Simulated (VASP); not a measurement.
**NaCoO2: cell size and functional**

How much does the relaxed cell of NaCoO2 depend on the functional? The starting structure is a computed structure from the Materials Project. The first relaxation on each setting starts from this cell expanded by 3 % in volume.

Program: VASP 6.6.1. Level of theory: Kohn-Sham DFT with plane waves and PAW; PBEsol, LDA, PBE, PBEsol + D3(BJ) and PBEsol+U (Co d 3.32 eV). Results are calculated unless marked as measured.

## 1. The starting structure

It takes space group R-3m (No. 166, trigonal). The conventional cell has a = 2.881 Å, b = 2.881 Å, c = 15.440 Å, α = 90.00°, β = 90.00°, γ = 120.00°. Nearest to Co lie 6 O at 1.93 Å. Na has 6 O at 2.30 Å nearest. Nearest to O lie 3 Co at 1.93 Å and 3 Na at 2.30 Å. Farther neighbours and most contacts between anions are not listed.

As a file:

```
Co Na O
1.0
     1.44068    0.83178    5.14666
    -1.44068    0.83178    5.14666
     0.00000   -3.32712   10.29331
Co Na O
2 2 4
Direct
  0.50000 0.50000 0.25000
  0.50000 0.50000 0.75000
  0.00000 0.00000 0.00000
  0.00000 0.00000 0.50000
  0.76941 0.76941 0.38470
  0.76941 0.76941 0.88470
  0.23059 0.23059 0.11530
  0.23059 0.23059 0.61530
```

## 2. Relaxation with PBEsol

PBEsol restores the gradient expansion of exchange and is tuned for the cells of solids. This run starts from the cell of an earlier relaxation, which isn't shown; the restart sets up the plane waves anew.

Input file INCAR:

```
SYSTEM = NaCoO2
PREC = Accurate
ENCUT = 520
EDIFF = 1E-06
NELM = 100
ISMEAR = 0
SIGMA = 0.03
LREAL = .FALSE.
ALGO = Normal
GGA = PS
NBANDS = 40
ISPIN = 2
MAGMOM = 2 -2 0 0 0 0 0 0
LASPH = .TRUE.
LMAXMIX = 4
LORBIT = 11
LWAVE = .FALSE.
LCHARG = .FALSE.
KPAR = 8
IBRION = 2
NSW = 50
ISIF = 3
EDIFFG = -0.006
```

Input file POSCAR:

```
NaCoO2
1.0
    1.4450881174      0.8343231531      5.1288807782
   -1.4450881174      0.8343231531      5.1288807782
    0.0000000000     -3.3372871985     10.2577606783
Co Na O
2 2 4
Direct
    0.5000000000      0.5000000000      0.2500000000
    0.5000000000      0.5000000000      0.7500000000
    0.0000000000      0.0000000000      0.0000000000
    0.0000000000      0.0000000000      0.5000000000
    0.7709142817      0.7709142817      0.3854572119
    0.7709142817      0.7709142817      0.8854572119
    0.2290857183      0.2290857183      0.1145427881
    0.2290857183      0.2290857183      0.6145427881
```

Input file KPOINTS:

```
Automatic mesh
0
Gamma
8 8 4
0 0 0
```

PAW data sets: Co, Na_pv and O (PBE family, release 64).

Launch:

```console
$ mpirun -np 8 vasp_std
```

What it wrote:

```text
[banner, memory and clock lines left out]
running    8 mpi-ranks, on    1 nodes
 distrk:  each k-point on    1 cores,    8 groups
 distr:  one band on    1 cores,    1 groups

 POSCAR found type information on POSCAR CoNaO
 POSCAR found :  3 types and       8 ions
|                                                                             |
|           W    W    AA    RRRRR   N    N  II  N    N   GGGG   !!!           |
|           W    W   A  A   R    R  NN   N  II  NN   N  G    G  !!!           |
|           W    W  A    A  R    R  N N  N  II  N N  N  G       !!!           |
|           W WW W  AAAAAA  RRRRR   N  N N  II  N  N N  G  GGG   !            |
|           WW  WW  A    A  R   R   N   NN  II  N   NN  G    G                |
|           W    W  A    A  R    R  N    N  II  N    N   GGGG   !!!           |
|                                                                             |
|     For optimal performance we recommend to set                             |
|       NCORE = 2 up to number-of-cores-per-socket                            |
|     NCORE specifies how many cores store one orbital (NPAR=cpu/NCORE).      |
|     This setting can greatly improve the performance of VASP for DFT.       |
|     The default, NCORE=1 might be grossly inefficient on modern             |
|     multi-core architectures or massively parallel machines. Do your        |
|     Unfortunately you need to use the default for GW and RPA                |
|     calculations (for HF NCORE is supported but not extensively tested      |
|     yet).                                                                   |
|                                                                             |

|                                                                             |
|               ----> ADVICE to this user running VASP <----                  |
|                                                                             |
|     You enforced a specific xc type in the INCAR file but a different       |
|     [... a line on the potential file left out ...]
|     I HOPE YOU KNOW WHAT YOU ARE DOING!                                     |
|                                                                             |

 LDA part: xc-table for (Slater+PW92), standard interpolation
|                                                                             |
|           W    W    AA    RRRRR   N    N  II  N    N   GGGG   !!!           |
|           W    W   A  A   R    R  NN   N  II  NN   N  G    G  !!!           |
|           W    W  A    A  R    R  N N  N  II  N N  N  G       !!!           |
|           W WW W  AAAAAA  RRRRR   N  N N  II  N  N N  G  GGG   !            |
|           WW  WW  A    A  R   R   N   NN  II  N   NN  G    G                |
|           W    W  A    A  R    R  N    N  II  N    N   GGGG   !!!           |
|                                                                             |
|     Your reciprocal lattice and k-lattice belong to different lattice       |
|     classes:                                                                |
|                                                                             |
|        The reciprocal lattice is base-centered monoclinic,                  |
|        whereas your k-lattice is rhombohedral (trigonal).                   |
|                                                                             |
|     Results are often still useful ...                                      |
|                                                                             |

 POSCAR, INCAR and KPOINTS ok, starting setup
 FFT: planning ... GRIDC
 FFT: planning ... GRID_SOFT
 FFT: planning ... GRID
 WAVECAR not read
 entering main loop
       N       E                     dE             d eps       ncg     rms          rms(c)
DAV:   1     0.668346699507E+03    0.66835E+03   -0.26768E+04 12952   0.186E+03
DAV:   2     0.366804961369E+02   -0.63167E+03   -0.58331E+03 12872   0.494E+02
DAV:   3    -0.572247045469E+02   -0.93905E+02   -0.90856E+02 14512   0.194E+02
DAV:   4    -0.610700445551E+02   -0.38453E+01   -0.38248E+01 14488   0.419E+01
DAV:   5    -0.611531447513E+02   -0.83100E-01   -0.83074E-01 14496   0.597E+00    0.335E+01
DAV:   6    -0.632172641210E+02   -0.20641E+01   -0.81421E+01 17800   0.112E+02    0.419E+01
DAV:   7    -0.500640474844E+02    0.13153E+02   -0.38085E+01 15480   0.122E+02    0.105E+01
DAV:   8    -0.500384862195E+02    0.25561E-01   -0.61156E+00 17768   0.197E+01    0.416E+00
DAV:   9    -0.500444060491E+02   -0.59198E-02   -0.39906E-01 17584   0.461E+00    0.215E+00
DAV:  10    -0.500347476279E+02    0.96584E-02   -0.33099E-02 15920   0.231E+00    0.981E-01
DAV:  11    -0.500340414587E+02    0.70617E-03   -0.75835E-03 17640   0.667E-01    0.172E-01
DAV:  12    -0.500342607966E+02   -0.21934E-03   -0.71890E-04 14632   0.237E-01    0.834E-02
DAV:  13    -0.500342801884E+02   -0.19392E-04   -0.85267E-05 16552   0.996E-02    0.383E-02
DAV:  14    -0.500342990671E+02   -0.18879E-04   -0.36229E-05 15240   0.570E-02    0.163E-02
DAV:  15    -0.500343012968E+02   -0.22297E-05   -0.58856E-06 14480   0.248E-02    0.692E-03
DAV:  16    -0.500343015368E+02   -0.24004E-06   -0.36188E-07  8544   0.530E-03
   1 F= -.50034302E+02 E0= -.50034302E+02  d E =-.500343E+02  mag=     0.0000
 curvature:   0.00 expect dE= 0.000E+00 dE for cont linesearch  0.000E+00
 trial: gam= 0.00000 g(F)=  0.909E-06 g(S)=  0.126E-04 ort = 0.000E+00 (trialstep = 0.100E+01)
 search vector abs. value=  0.135E-04
 reached required accuracy - stopping structural energy minimisation
```

Run time: 2.8 min. Hardware: 8 MPI ranks of Intel Xeon 6975P-C (Granite Rapids), shared host; peak memory 5.5 GiB; 22 min of CPU time.

The logs omit lines about the potential files and the build; timing stands in the text.

From OUTCAR (step 2):

```text
ion  position               nearest neighbor table
   1  0.500  0.500  0.250-   6 1.93   8 1.93   7 1.93   7 1.93   5 1.93   5 1.93   2 2.89   2 2.89
                             2 2.89   2 2.89
   2  0.500  0.500  0.750-   5 1.93   7 1.93   8 1.93   8 1.93   6 1.93   6 1.93   1 2.89   1 2.89
                             1 2.89   1 2.89
   3  0.000  0.000  0.000-   5 2.31   8 2.31   6 2.31   6 2.31   7 2.31   7 2.31
   4  0.000  0.000  0.500-   6 2.31   7 2.31   5 2.31   5 2.31   8 2.31   8 2.31
   5  0.771  0.771  0.385-   2 1.93   1 1.93   1 1.93   3 2.31   4 2.31   4 2.31
   6  0.771  0.771  0.885-   1 1.93   2 1.93   2 1.93   4 2.31   3 2.31   3 2.31
   7  0.229  0.229  0.115-   2 1.93   1 1.93   1 1.93   4 2.31   3 2.31   3 2.31
   8  0.229  0.229  0.615-   1 1.93   2 1.93   2 1.93   3 2.31   4 2.31   4 2.31

  LATTYP: Found a base centered monoclinic cell.
 ALAT       =    10.3925960493
 B/A-ratio  =     0.2780995452
 C/A-ratio  =     0.4816826788
 COS(beta)  =    -0.1605612397

 Subroutine GETGRP returns: Found  4 space group operations
 (whereof  4 operations were pure point group operations)

The static configuration has the point symmetry C_2h.

 Found     78 irreducible k-points:

   k-points           NKPTS =     78   k-points in BZ     NKDIM =     78   number of bands    NBANDS=     40

   dimension x,y,z NGX =    40 NGY =   40 NGZ =   80
   dimension x,y,z NGXF=    80 NGYF=   80 NGZF=  160

   ENCUT  =  520.0 eV  38.22 Ry    6.18 a.u.  10.03 10.03 20.06*2*pi/ulx,y,z

   NELECT =      56.0000    total number of electrons

 k-points in reciprocal lattice and weights: Automatic mesh
   0.00000000  0.00000000  0.00000000       0.004
   0.12500000 -0.00000000  0.00000000       0.016
   0.25000000 -0.00000000  0.00000000       0.016
   0.37500000  0.00000000  0.00000000       0.016
   0.50000000 -0.00000000  0.00000000       0.008
   0.12500000  0.12500000 -0.00000000       0.008
   0.25000000  0.12500000  0.00000000       0.016
   0.37500000  0.12500000 -0.00000000       0.016
   0.50000000  0.12500000  0.00000000       0.016
[...]
-0.37500000  0.37500000  0.50000000       0.008
   0.50000000  0.50000000  0.50000000       0.004

 average (electrostatic) potential at core
       1 -82.4683       2 -82.4683       3 -42.8031       4 -42.8031       5 -69.7273
       6 -69.7273       7 -69.7273       8 -69.7273

 E-fermi :   6.1478

 spin component 1
 k-point     1 :       0.0000    0.0000    0.0000
  band No.  band energies     occupation
    ...
     24       4.6771      1.00000
     25       4.8553      1.00000
     26       5.2093      1.00000
     27       5.5108      1.00000
     28       5.7383      1.00000
     29       7.3242      0.00000
     30       7.8216      0.00000
     31       7.9164      0.00000
     32       7.9164      0.00000
     33       9.6297      0.00000
    ...

 k-point     2 :       0.1250   -0.0000    0.0000
  band No.  band energies     occupation
    ...
     24       5.0000      1.00000
     25       5.0660      1.00000
     26       5.2864      1.00000
     27       5.5965      1.00000
     28       5.7833      1.00000
     29       7.2570      0.00000
     30       7.4936      0.00000
     31       7.5794      0.00000
     32       7.8170      0.00000
     33      10.2917      0.00000
    ...

 k-point     3 :       0.2500   -0.0000    0.0000
  band No.  band energies     occupation
    ...
     24       5.0981      1.00000
     25       5.3340      1.00000
     26       5.3862      1.00000
     27       5.6838      1.00000
     28       5.7872      1.00000
     29       6.9665      0.00000
     30       7.2550      0.00000
     31       7.3445      0.00000
     32       7.7024      0.00000
     33      11.7130      0.00000
    ...

 k-point     4 :       0.3750    0.0000    0.0000
  band No.  band energies     occupation
    ...
     24       4.9528      1.00000
     25       5.2791      1.00000
     26       5.3145      1.00000
     27       5.5600      1.00000
     28       5.6181      1.00000
     29       7.1186      0.00000
     30       7.3928      0.00000
     31       7.5902      0.00000
     32       7.7611      0.00000
     33      13.2143      0.00000
    ...

 k-point     5 :       0.5000   -0.0000    0.0000
  band No.  band energies     occupation
    ...
     24       4.8553      1.00000
     25       5.2086      1.00000
     26       5.2093      1.00000
     27       5.4974      1.00000
     28       5.5108      1.00000
     29       7.3241      0.00000
     30       7.4525      0.00000
     31       7.8216      0.00000
     32       7.8299      0.00000
     33      13.0160      0.00000
    ...

 k-point     6 :       0.1250    0.1250   -0.0000
  band No.  band energies     occupation
    ...
     24       4.9241      1.00000
     25       5.0617      1.00000
     26       5.3146      1.00000
     27       5.6185      1.00000
     28       5.7839      1.00000
     29       7.0369      0.00000
     30       7.5251      0.00000
     31       7.7583      0.00000
     32       7.8259      0.00000
     33      10.3079      0.00000
    ...

  Total       -0.0126970     -0.0121791     -0.0420899      0.0000000     -0.0002366      0.0000000
  in kB       -0.2741437     -0.2629628     -0.9087746      0.0000000     -0.0051085      0.0000000
  external PRESSURE =      -0.4819604 kB  Pullay stress =       0.0000000 kB

  energy-cutoff  :      520.00
  volume of cell :       74.20
      direct lattice vectors                 reciprocal lattice vectors
     1.445088117  0.834323153  5.128880778     0.345999662  0.199762930  0.064991404
    -1.445088117  0.834323153  5.128880778    -0.345999662  0.199762930  0.064991404
     0.000000000 -3.337287198 10.257760678     0.000000000 -0.199762947  0.032495755

 POSITION                                       TOTAL-FORCE (eV/Angst)
 -----------------------------------------------------------------------------------
      0.00000      0.00000      7.69332        -0.000000     -0.000000      0.000000
      0.00000     -1.66864     12.82220        -0.000000     -0.000000     -0.000000
      0.00000      0.00000      0.00000         0.000000     -0.000000     -0.000000
      0.00000     -1.66864      5.12888         0.000000      0.000000     -0.000000
      0.00000      0.00000     11.86178         0.000000      0.000045     -0.002170
      0.00000     -1.66864     16.99066         0.000000      0.000045     -0.002170
      0.00000      0.00000      3.52486         0.000000     -0.000045      0.002170
      0.00000     -1.66864      8.65374         0.000000     -0.000045      0.002170
 -----------------------------------------------------------------------------------
    total drift:                               -0.000000     -0.000000     -0.000000

  FREE ENERGIE OF THE ION-ELECTRON SYSTEM (eV)
  ---------------------------------------------------
  free  energy   TOTEN  =       -50.0343015368 eV

  energy  without entropy=      -50.0343015368  energy(sigma->0) =      -50.03430154

 reached required accuracy - stopping structural energy minimisation

 total charge
# of ion       s       p       d       tot
------------------------------------------
    1        0.427   0.649   7.319   8.395
    2        0.427   0.649   7.319   8.395
    3        0.072   6.014   0.000   6.087
    4        0.072   6.014   0.000   6.087
    5        1.552   3.437   0.000   4.988
    6        1.552   3.437   0.000   4.988
    7        1.552   3.437   0.000   4.988
    8        1.552   3.437   0.000   4.988
--------------------------------------------------
tot          7.206  27.073  14.638  48.917

 magnetization (x)
# of ion       s       p       d       tot
------------------------------------------
    1        0.000  -0.000   0.000   0.000
    2       -0.000   0.000  -0.000  -0.000
    3        0.000   0.000   0.000   0.000
    4        0.000   0.000   0.000   0.000
    5        0.000  -0.000   0.000  -0.000
    6       -0.000   0.000   0.000   0.000
    7        0.000  -0.000   0.000  -0.000
    8       -0.000   0.000   0.000   0.000
--------------------------------------------------
tot          0.000   0.000   0.000   0.000

[... 1 further part left out ...]
```

CONTCAR:

```
NaCoO2
   1.00000000000000
     1.4450881174000001    0.8343231531000000    5.1288807782000001
    -1.4450881174000001    0.8343231531000000    5.1288807782000001
     0.0000000000000000   -3.3372871984999999   10.2577606783000004
  Co              Na              O
     2     2     4
Direct
     0.5000000000000000    0.5000000000000000    0.2500000000000000
     0.5000000000000000    0.5000000000000000    0.7500000000000000
     0.0000000000000000    0.0000000000000000    0.0000000000000000
     0.0000000000000000    0.0000000000000000    0.5000000000000000
     0.7709142817000014    0.7709142817000014    0.3854572118999968
     0.7709142817000014    0.7709142817000014    0.8854572118999968
     0.2290857182999986    0.2290857182999986    0.1145427881000032
     0.2290857182999986    0.2290857182999986    0.6145427881000032
```

The moments of the start collapse, so the state is non-magnetic; other starts or orders were not tried. The PAW data sets were made with PBE, which is usual practice but a small mismatch for other functionals. The run keeps the 4 symmetry operations of its start, so it cannot find a distortion of lower symmetry.

With PBEsol the relaxed cell holds 9.276 Å³ an atom, +0.26 % against the starting cell, with a = 2.890 Å and c = 15.387 Å.

(Part 1 of 2 ends here.)

[Lines on the potential files, build, host, timing and source positions are cut from VASP's logs without a mark.]

[Logs are printed without paths, hosts, clocks, repeated set-up lines and the standing remarks that a program may print on its own settings, such as how far it seeks lower states.]

[Hosts, paths, dates, database ids (printed as entryN), source tags and the programs' standing remarks are cut or masked in the printed files.]
